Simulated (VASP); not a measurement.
# LaSi3Ir: cell size against the level of theory

How close do the usual functionals, with and without dispersion, come to the cell of LaSi3Ir? The levels: LDA, PBEsol, r2SCAN, r2SCAN + rVV10 and SCAN. The start is a cell from a database of measured crystal structures.

Main program and level: VASP 6.6.1; LDA; plane waves and PAW (La, Si, Ir), in the first sound run; inputs show where later runs differ.

**What experiment says.**

For LaIrSi3, BaNiSn3-type tetragonal (arc-melted polycrystal annealed at 900 C, 300 K), “Physical properties of noncentrosymmetric superconductor LaIrSi3: A muSR study” (2014, arxiv:1407.6680) gives, by powder neutron diffraction, Rietveld: lattice constant a 4.2784 ± 0.0003 Å [room-temperature value, includes thermal expansion]; lattice constant c 9.8308 ± 0.0007 Å [room-temperature value, includes thermal expansion].

## Step 1: The structure

Before any relaxation, the start is as follows. Symmetry: I4mm, No. 107, tetragonal system. Conventional cell: a = 4.278 Å, b = 4.278 Å, c = 9.830 Å, α = 90.00°, β = 90.00°, γ = 90.00°. La has 12 Si at 3.15 to 3.34 Å and 5 Ir at 3.39 Å nearest. Nearest to Si lie 2 Ir at 2.38 Å and 6 Si at 2.60 to 3.03 Å and 4 La at 3.17 to 3.34 Å. Si has 1 Ir at 2.40 Å and 4 Si at 2.60 Å and 4 La at 3.15 Å nearest. Nearest to Ir lie 5 Si at 2.38 to 2.40 Å and 5 La at 3.39 Å. Farther neighbours are not listed.

## Step 2: Relaxation with LDA

The start need not lie at this functional's minimum. ISIF = 3 frees volume, shape and positions, and EDIFFG sets the threshold on forces and stress at which the search stops. LDA, the lowest rung, knows the local density alone.

INCAR

```
SYSTEM = LaSi3Ir
PREC = Accurate
ENCUT = 520
EDIFF = 1E-06
NELM = 100
ISMEAR = -1
SIGMA = 0.05
LREAL = .FALSE.
ALGO = Normal
GGA = CA
NBANDS = 22
LASPH = .TRUE.
LORBIT = 11
LWAVE = .FALSE.
LCHARG = .FALSE.
KPAR = 4
IBRION = 2
NSW = 60
ISIF = 3
EDIFFG = -0.01
```

POSCAR

```
LaSi3Ir
1.0
   -2.1390000000      2.1390000000      4.9150000000
    2.1390000000     -2.1390000000      4.9150000000
    2.1390000000      2.1390000000     -4.9150000000
La Si Ir
1 3 1
Direct
    0.0000000000      0.0000000000      0.0000000000
    0.7615000000      0.2615000000      0.5000000000
    0.2615000000      0.7615000000      0.5000000000
    0.4112000000      0.4112000000      0.0000000000
    0.6553000000      0.6553000000      0.0000000000
```

KPOINTS

```
Automatic mesh
0
Gamma
6 6 6
0 0 0
```

PAW data sets: La, Si and Ir (PBE family, release 64).

Launch:

```sh
$ mpirun -np 4 vasp_std
```

The log of the run:

```text
[banner, memory and clock lines left out]
running    4 mpi-ranks, on    1 nodes
 distrk:  each k-point on    1 cores,    4 groups
 distr:  one band on    1 cores,    1 groups

 POSCAR found type information on POSCAR LaSiIr
 POSCAR found :  3 types and       5 ions
|                                                                             |
|               ----> ADVICE to this user running VASP <----                  |
|                                                                             |
|     You enforced a specific xc type in the INCAR file but a different       |
|     [... a line on the potential file left out ...]
|     I HOPE YOU KNOW WHAT YOU ARE DOING!                                     |
|                                                                             |

 LDA part: xc-table for (Slater(with rela. corr.)+CA(PZ))
 , standard interpolation
 POSCAR, INCAR and KPOINTS ok, starting setup
 FFT: planning ... GRIDC
 FFT: planning ... GRID_SOFT
 FFT: planning ... GRID
 WAVECAR not read
 entering main loop
       N       E                     dE             d eps       ncg     rms          rms(c)
DAV:   1     0.230516130679E+03    0.23052E+03   -0.12153E+04  1328   0.182E+03
DAV:   2     0.120460569295E+02   -0.21847E+03   -0.19321E+03  1568   0.305E+02
DAV:   3    -0.358815918458E+02   -0.47928E+02   -0.44488E+02  1940   0.133E+02
DAV:   4    -0.393022362826E+02   -0.34206E+01   -0.31190E+01  2394   0.380E+01
DAV:   5    -0.395197760280E+02   -0.21754E+00   -0.21164E+00  1970   0.890E+00    0.172E+01
DAV:   6    -0.388140007755E+02    0.70578E+00   -0.14256E+01  2264   0.293E+01    0.413E+00
DAV:   7    -0.383367142602E+02    0.47729E+00   -0.46796E+00  2328   0.192E+01    0.415E+00
DAV:   8    -0.382652773873E+02    0.71437E-01   -0.34697E-01  2080   0.430E+00    0.949E-01
DAV:   9    -0.382540191003E+02    0.11258E-01   -0.12585E-01  2296   0.296E+00    0.454E-01
DAV:  10    -0.382517128077E+02    0.23063E-02   -0.12461E-02  1984   0.972E-01    0.101E-01
DAV:  11    -0.382517809930E+02   -0.68185E-04   -0.12212E-03  2164   0.261E-01    0.594E-02
DAV:  12    -0.382517873441E+02   -0.63511E-05   -0.10152E-04  2144   0.720E-02    0.168E-02
DAV:  13    -0.382517869888E+02    0.35530E-06   -0.75951E-06  1886   0.199E-02
   1 F= -.38251787E+02 E0= -.38243366E+02  d E =-.382518E+02
 curvature:   0.00 expect dE= 0.000E+00 dE for cont linesearch  0.000E+00
 trial: gam= 0.00000 g(F)=  0.105E-01 g(S)=  0.892E-01 ort = 0.000E+00 (trialstep = 0.100E+01)
 search vector abs. value=  0.997E-01
 bond charge predicted
       N       E                     dE             d eps       ncg     rms          rms(c)
DAV:   1    -0.386323521959E+02   -0.38056E+00   -0.12833E+01  1746   0.371E+01    0.704E+00
DAV:   2    -0.383263395036E+02    0.30601E+00   -0.23475E+00  2026   0.202E+01    0.224E+00
DAV:   3    -0.382556754435E+02    0.70664E-01   -0.34045E-01  2176   0.701E+00    0.795E-01
DAV:   4    -0.382410895549E+02    0.14586E-01   -0.92753E-02  2280   0.228E+00    0.295E-01
DAV:   5    -0.382410543216E+02    0.35233E-04   -0.25821E-02  2434   0.162E+00    0.411E-01
DAV:   6    -0.382401678939E+02    0.88643E-03   -0.88168E-03  2216   0.876E-01    0.831E-02
DAV:   7    -0.382402562307E+02   -0.88337E-04   -0.92209E-04  2280   0.204E-01    0.639E-02
DAV:   8    -0.382402493332E+02    0.68976E-05   -0.24726E-04  2360   0.126E-01    0.198E-02
DAV:   9    -0.382402502877E+02   -0.95451E-06   -0.56729E-05  2440   0.608E-02    0.106E-02
DAV:  10    -0.382402487144E+02    0.15732E-05   -0.43351E-06  1632   0.200E-02    0.469E-03
DAV:  11    -0.382402483059E+02    0.40854E-06   -0.39313E-06  1674   0.159E-02
   2 F= -.38240248E+02 E0= -.38232413E+02  d E =0.115387E-01
[... from here on, the cycles between the ionic steps are left out ...]
   3 F= -.38274773E+02 E0= -.38266542E+02  d E =-.229857E-01
   4 F= -.38277478E+02 E0= -.38269280E+02  d E =-.270528E-02
   5 F= -.38277480E+02 E0= -.38269282E+02  d E =-.270738E-02
   6 F= -.38278030E+02 E0= -.38269896E+02  d E =-.549961E-03
   7 F= -.38278055E+02 E0= -.38269937E+02  d E =-.575014E-03
   8 F= -.38278091E+02 E0= -.38269975E+02  d E =-.359506E-04
   9 F= -.38278098E+02 E0= -.38269985E+02  d E =-.432389E-04
  10 F= -.38278113E+02 E0= -.38269995E+02  d E =-.148732E-04
 trial-energy change:   -0.000015  1 .order   -0.000016   -0.000019   -0.000013
 step:   0.6543(harm=  0.6543)  dis= 0.00144  next Energy=   -38.278126 (dE=-0.279E-04)
 bond charge predicted
       N       E                     dE             d eps       ncg     rms          rms(c)
DAV:   1    -0.382781464780E+02   -0.32916E-04   -0.38031E-03  2020   0.546E-01    0.436E-02
DAV:   2    -0.382781273601E+02    0.19118E-04   -0.33141E-04  1946   0.171E-01    0.168E-02
DAV:   3    -0.382781228974E+02    0.44627E-05   -0.41421E-05  2360   0.722E-02    0.690E-03
DAV:   4    -0.382781218921E+02    0.10054E-05   -0.45310E-06  1780   0.179E-02    0.299E-03
DAV:   5    -0.382781218548E+02    0.37305E-07   -0.69569E-07  1122   0.106E-02
  11 F= -.38278122E+02 E0= -.38269995E+02  d E =-.235474E-04
 curvature:  -1.10 expect dE=-0.113E-04 dE for cont linesearch -0.965E-07
 trial: gam=-0.14426 g(F)=  0.369E-05 g(S)=  0.660E-05 ort =-0.501E-05 (trialstep = 0.313E+00)
 search vector abs. value=  0.177E-04
 reached required accuracy - stopping structural energy minimisation
```

It took 4 min on 4 MPI ranks of AMD EPYC 7R43, shared host; peak memory 1.4 GiB; 15 min of CPU time.

Lines that name or quote the potential files are left out of all logs, and their timing lines are given in words.

Parts of OUTCAR (step 2):

```text
ion  position               nearest neighbor table
   1  0.000  0.000  0.000-   4 3.15   4 3.15   4 3.15   4 3.15   2 3.17   3 3.17   3 3.17   2 3.17
                             2 3.34   2 3.34   3 3.34   3 3.34   5 3.39   5 3.39   5 3.39   5 3.39
   2  0.761  0.261  0.500-   5 2.38   5 2.38   4 2.60   4 2.60   3 3.03   3 3.03   3 3.03   3 3.03
                             1 3.17   1 3.17   1 3.34   1 3.34
   3  0.261  0.761  0.500-   5 2.38   5 2.38   4 2.60   4 2.60   2 3.03   2 3.03   2 3.03   2 3.03
                             1 3.17   1 3.17   1 3.34   1 3.34
   4  0.411  0.411  0.000-   5 2.40   3 2.60   2 2.60   3 2.60   2 2.60   1 3.15   1 3.15   1 3.15
                             1 3.15
   5  0.655  0.655  0.000-   3 2.38   2 2.38   2 2.38   3 2.38   4 2.40   1 3.39   1 3.39   1 3.39
                             1 3.39   1 3.39

  LATTYP: Found a body centered tetragonal cell.
 ALAT       =     4.2780000000
 C/A-ratio  =     2.2978027115

 Subroutine GETGRP returns: Found  8 space group operations
 (whereof  8 operations were pure point group operations)

The static configuration has the point symmetry C_4v.

 Found     30 irreducible k-points:

   k-points           NKPTS =     30   k-points in BZ     NKDIM =     30   number of bands    NBANDS=     22

   dimension x,y,z NGX =    48 NGY =   48 NGZ =   48
   dimension x,y,z NGXF=    96 NGYF=   96 NGZF=   96

   ENCUT  =  520.0 eV  38.22 Ry    6.18 a.u.  10.73 10.73 10.73*2*pi/ulx,y,z

   NELECT =      32.0000    total number of electrons

 k-points in reciprocal lattice and weights: Automatic mesh
   0.00000000  0.00000000  0.00000000       0.005
   0.16666667  0.00000000 -0.00000000       0.037
   0.33333333  0.00000000  0.00000000       0.037
   0.50000000 -0.00000000  0.00000000       0.019
   0.16666667  0.16666667 -0.00000000       0.037
   0.33333333  0.16666667  0.00000000       0.074
   0.50000000  0.16666667  0.00000000       0.074
  -0.33333333  0.16666667 -0.00000000       0.074
  -0.16666667  0.16666667  0.00000000       0.019
[...]
-0.33333333 -0.33333333  0.33333333       0.009
   0.50000000  0.50000000  0.50000000       0.005

 average (electrostatic) potential at core
       1 -93.7075       2 -79.4165       3 -79.4165       4 -79.1124       5 -48.5623

 E-fermi :   9.6915

 k-point     1 :       0.0000    0.0000    0.0000
  band No.  band energies     occupation
    ...
     13       6.7862      2.00000
     14       7.9191      2.00000
     15       7.9191      2.00000
     16       9.7304      0.62932
     17       9.7304      0.62932
     18      10.8824      0.00000
     19      11.5846      0.00000
     20      11.8353      0.00000
     21      11.9739      0.00000
     22      11.9739      0.00000

 k-point     2 :       0.1667    0.0000   -0.0000
  band No.  band energies     occupation
    ...
     13       6.8699      2.00000
     14       7.9847      2.00000
     15       8.1007      2.00000
     16       8.9397      2.00000
     17       9.2247      1.99982
     18      10.9204      0.00000
     19      11.6865      0.00000
     20      11.9081      0.00000
     21      11.9923      0.00000
     22      12.0357      0.00000

 k-point     3 :       0.3333    0.0000    0.0000
  band No.  band energies     occupation
    ...
     13       7.0670      2.00000
     14       7.6427      2.00000
     15       8.0894      2.00000
     16       8.7258      2.00000
     17       9.3087      1.99905
     18      11.0710      0.00000
     19      11.7891      0.00000
     20      11.9950      0.00000
     21      12.0711      0.00000
     22      12.1297      0.00000

  Total        0.0153451      0.0153451      0.0146075      0.0000000     -0.0000000      0.0000000
  in kB        0.2797573      0.2797573      0.2663100      0.0000000     -0.0000000      0.0000000
  external PRESSURE =       0.2752748 kB  Pullay stress =       0.0000000 kB

  energy-cutoff  :      520.00
  volume of cell :       87.88
      direct lattice vectors                 reciprocal lattice vectors
    -2.119728398  2.119728398  4.889648045     0.000000000  0.235879276  0.102256849
     2.119728398 -2.119728398  4.889648045     0.235879276  0.000000000  0.102256849
     2.119728398  2.119728398 -4.889648045     0.235879276  0.235879276  0.000000000

 POSITION                                       TOTAL-FORCE (eV/Angst)
 -----------------------------------------------------------------------------------
      0.00000      0.00000      9.76646        -0.000000     -0.000000      0.001776
     -0.00000      2.11973      2.56622         0.000000     -0.000000      0.001994
      2.11973     -0.00000      2.56622        -0.000000      0.000000      0.001994
      0.00000      0.00000      4.03479         0.000000      0.000000     -0.007822
      0.00000      0.00000      6.38979         0.000000      0.000000      0.002059
 -----------------------------------------------------------------------------------
    total drift:                               -0.000000     -0.000000     -0.000293

  FREE ENERGIE OF THE ION-ELECTRON SYSTEM (eV)
  ---------------------------------------------------
  free  energy   TOTEN  =       -38.2781218548 eV

  energy  without entropy=      -38.2618688278  energy(sigma->0) =      -38.26999534

 reached required accuracy - stopping structural energy minimisation

 total charge
# of ion       s       p       d       f       tot
--------------------------------------------------
    1        2.040   5.618   0.792   0.188   8.638
    2        0.771   0.848   0.000   0.000   1.619
    3        0.771   0.848   0.000   0.000   1.619
    4        0.772   0.887   0.000   0.000   1.659
    5        0.729   0.784   7.297   0.000   8.810
--------------------------------------------------
tot          5.083   8.985   8.089   0.188  22.344

[... 3 further parts left out ...]
```

The k-mesh is coarse for a metal. The PAW data sets were made with PBE, though LDA sets exist; this is a small mismatch. The run keeps the 8 symmetry operations of its start, so it cannot find a distortion of lower symmetry.

The steps of the relaxation:

| step | energy less that of the first step (eV) | largest force (eV/Å) | pressure (GPa) | volume (Å³) |
| --- | --- | --- | --- | --- |
| 1 | 0.0000 | 0.3092 | -3.11 | 89.95 |
| 2 | 0.0115 | 0.2625 | 4.65 | 85.48 |
| 3 | -0.0230 | 0.2618 | 0.18 | 87.90 |
| 4 | -0.0257 | 0.0355 | -0.04 | 87.94 |
| 5 | -0.0257 | 0.0350 | -0.05 | 87.94 |
| 6 | -0.0262 | 0.0223 | -0.03 | 87.88 |
| 7 | -0.0263 | 0.0239 | -0.02 | 87.87 |
| 8 | -0.0263 | 0.0147 | 0.03 | 87.85 |
| 9 | -0.0263 | 0.0084 | 0.10 | 87.82 |
| 10 | -0.0263 | 0.0037 | 0.09 | 87.84 |
| 11 | -0.0263 | 0.0078 | 0.03 | 87.88 |

| conventional cell, symmetrised | before | after | change |
| --- | --- | --- | --- |
| a (Å) | 4.278 | 4.239 | -0.9 % |
| b (Å) | 4.278 | 4.239 | -0.9 % |
| c (Å) | 9.830 | 9.779 | -0.5 % |
| volume (Å³/atom) | 17.99 | 17.58 | -2.3 % |

The atoms that moved most (Å, as changes of fractional coordinates times the final cell):

| atom | dx | dy | dz | length |
| --- | --- | --- | --- | --- |
| Ir5 | 0.000 | 0.000 | -0.019 | 0.019 |
| Si4 | 0.000 | 0.000 | 0.014 | 0.014 |
| La1 | 0.000 | 0.000 | -0.013 | 0.013 |
| Si2 | 0.000 | 0.000 | 0.009 | 0.009 |
| Si3 | 0.000 | 0.000 | 0.009 | 0.009 |

The relaxed structure:

```cif
data_structure
_symmetry_space_group_name_H-M 'P 1'
_symmetry_Int_Tables_number 1
_cell_length_a 5.7354
_cell_length_b 5.7354
_cell_length_c 5.7354
_cell_angle_alpha 136.620
_cell_angle_beta 136.620
_cell_angle_gamma 63.023
_cell_volume 87.88
loop_
_atom_site_label
_atom_site_type_symbol
_atom_site_fract_x
_atom_site_fract_y
_atom_site_fract_z
_atom_site_occupancy
La1 La 0.99869 0.99869 0.00000 1
Si2 Si 0.76241 0.26241 0.50000 1
Si3 Si 0.26241 0.76241 0.50000 1
Si4 Si 0.41258 0.41258 0.00000 1
Ir5 Ir 0.65340 0.65340 0.00000 1
```

Numbers from this step:

- electrons: 32
- bands: 22
- irreducible k-points: 30
- symmetry operations: 8
- free energy (TOTEN): -38.28 eV
- energy at zero smearing: -38.27 eV
- Fermi energy: 9.691 eV
- pressure: 0.02753 GPa
- metallic: yes
- SCF cycles over all ionic steps: 71

It ends with a largest force of 0.008 eV/Å and a pressure of 0.03 GPa. The volume lies -2.3 % from that of the database's start, which holds the thermal and zero-point expansion of its experiment. The conventional cell has a = 4.239 and c = 9.779 Å.

(Part 1 of 3 ends here.)

[Lines on the potential files, build, host, timing and source positions are cut from VASP's logs without a mark.]

[Logs are printed without paths, hosts, clocks, repeated set-up lines and the standing remarks that a program may print on its own settings, such as how far it seeks lower states.]

[Hosts, paths, dates, database ids (printed as entryN), source tags and the programs' standing remarks are cut or masked in the printed files.]

[A measured line is paired with the nearest computed mode of its activity, which favours agreement.]

[In band tables of VASP the shares of atoms and orbitals are scaled to a sum of 1 inside the atoms' spheres.]
